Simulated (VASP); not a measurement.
# LiRh: single point with PBEsol

LiRh:

```
Li Rh
1.0
     2.65230    0.00000    0.00000
    -1.32615    2.29696    0.00000
     0.00000    0.00000    4.32660
Li Rh
1 1
Direct
  0.00000 0.00000 0.50000
  0.66667 0.33333 0.00000
```

The cell comes from a database or a generator and needn't be the stable form of this composition.


- Program: VASP 6.6.1
- Task: single point
- Functional: PBEsol
- Potentials or basis: VASP PAW PBE potentials, release 64 (Li_sv, Rh_pv)
- Cutoff: 520 eV
- k mesh: 15 × 15 × 8
- Occupations: gaussian, width 0.1 eV
- Spin: no spin polarisation

- Band gap on the k mesh: none (metal or under the smearing width)

Levels at points of the mesh, in eV from the Fermi level:
| k point | band 5 | band 6 | band 7 | band 8 | band 9 | band 10 | band 11 | band 12 | band 13 | band 14 |
| --- | --- | --- | --- | --- | --- | --- | --- | --- | --- | --- |
| (0.00, 0.00, 0.00) | -5.96 | -3.58 | -2.09 | -2.09 | 0.29 | 0.29 | 0.79 | 7.67 | 17.58 | 18.39 |
| (0.00, 0.00, 0.50) | -5.70 | -2.39 | -2.08 | -2.08 | -1.97 | 0.26 | 0.26 | 12.17 | 14.91 | 17.64 |

It took 29 s on 1 thread of Intel(R) Xeon(R) 6975P-C (Granite Rapids), on a shared host, peak memory 0.17 GiB.
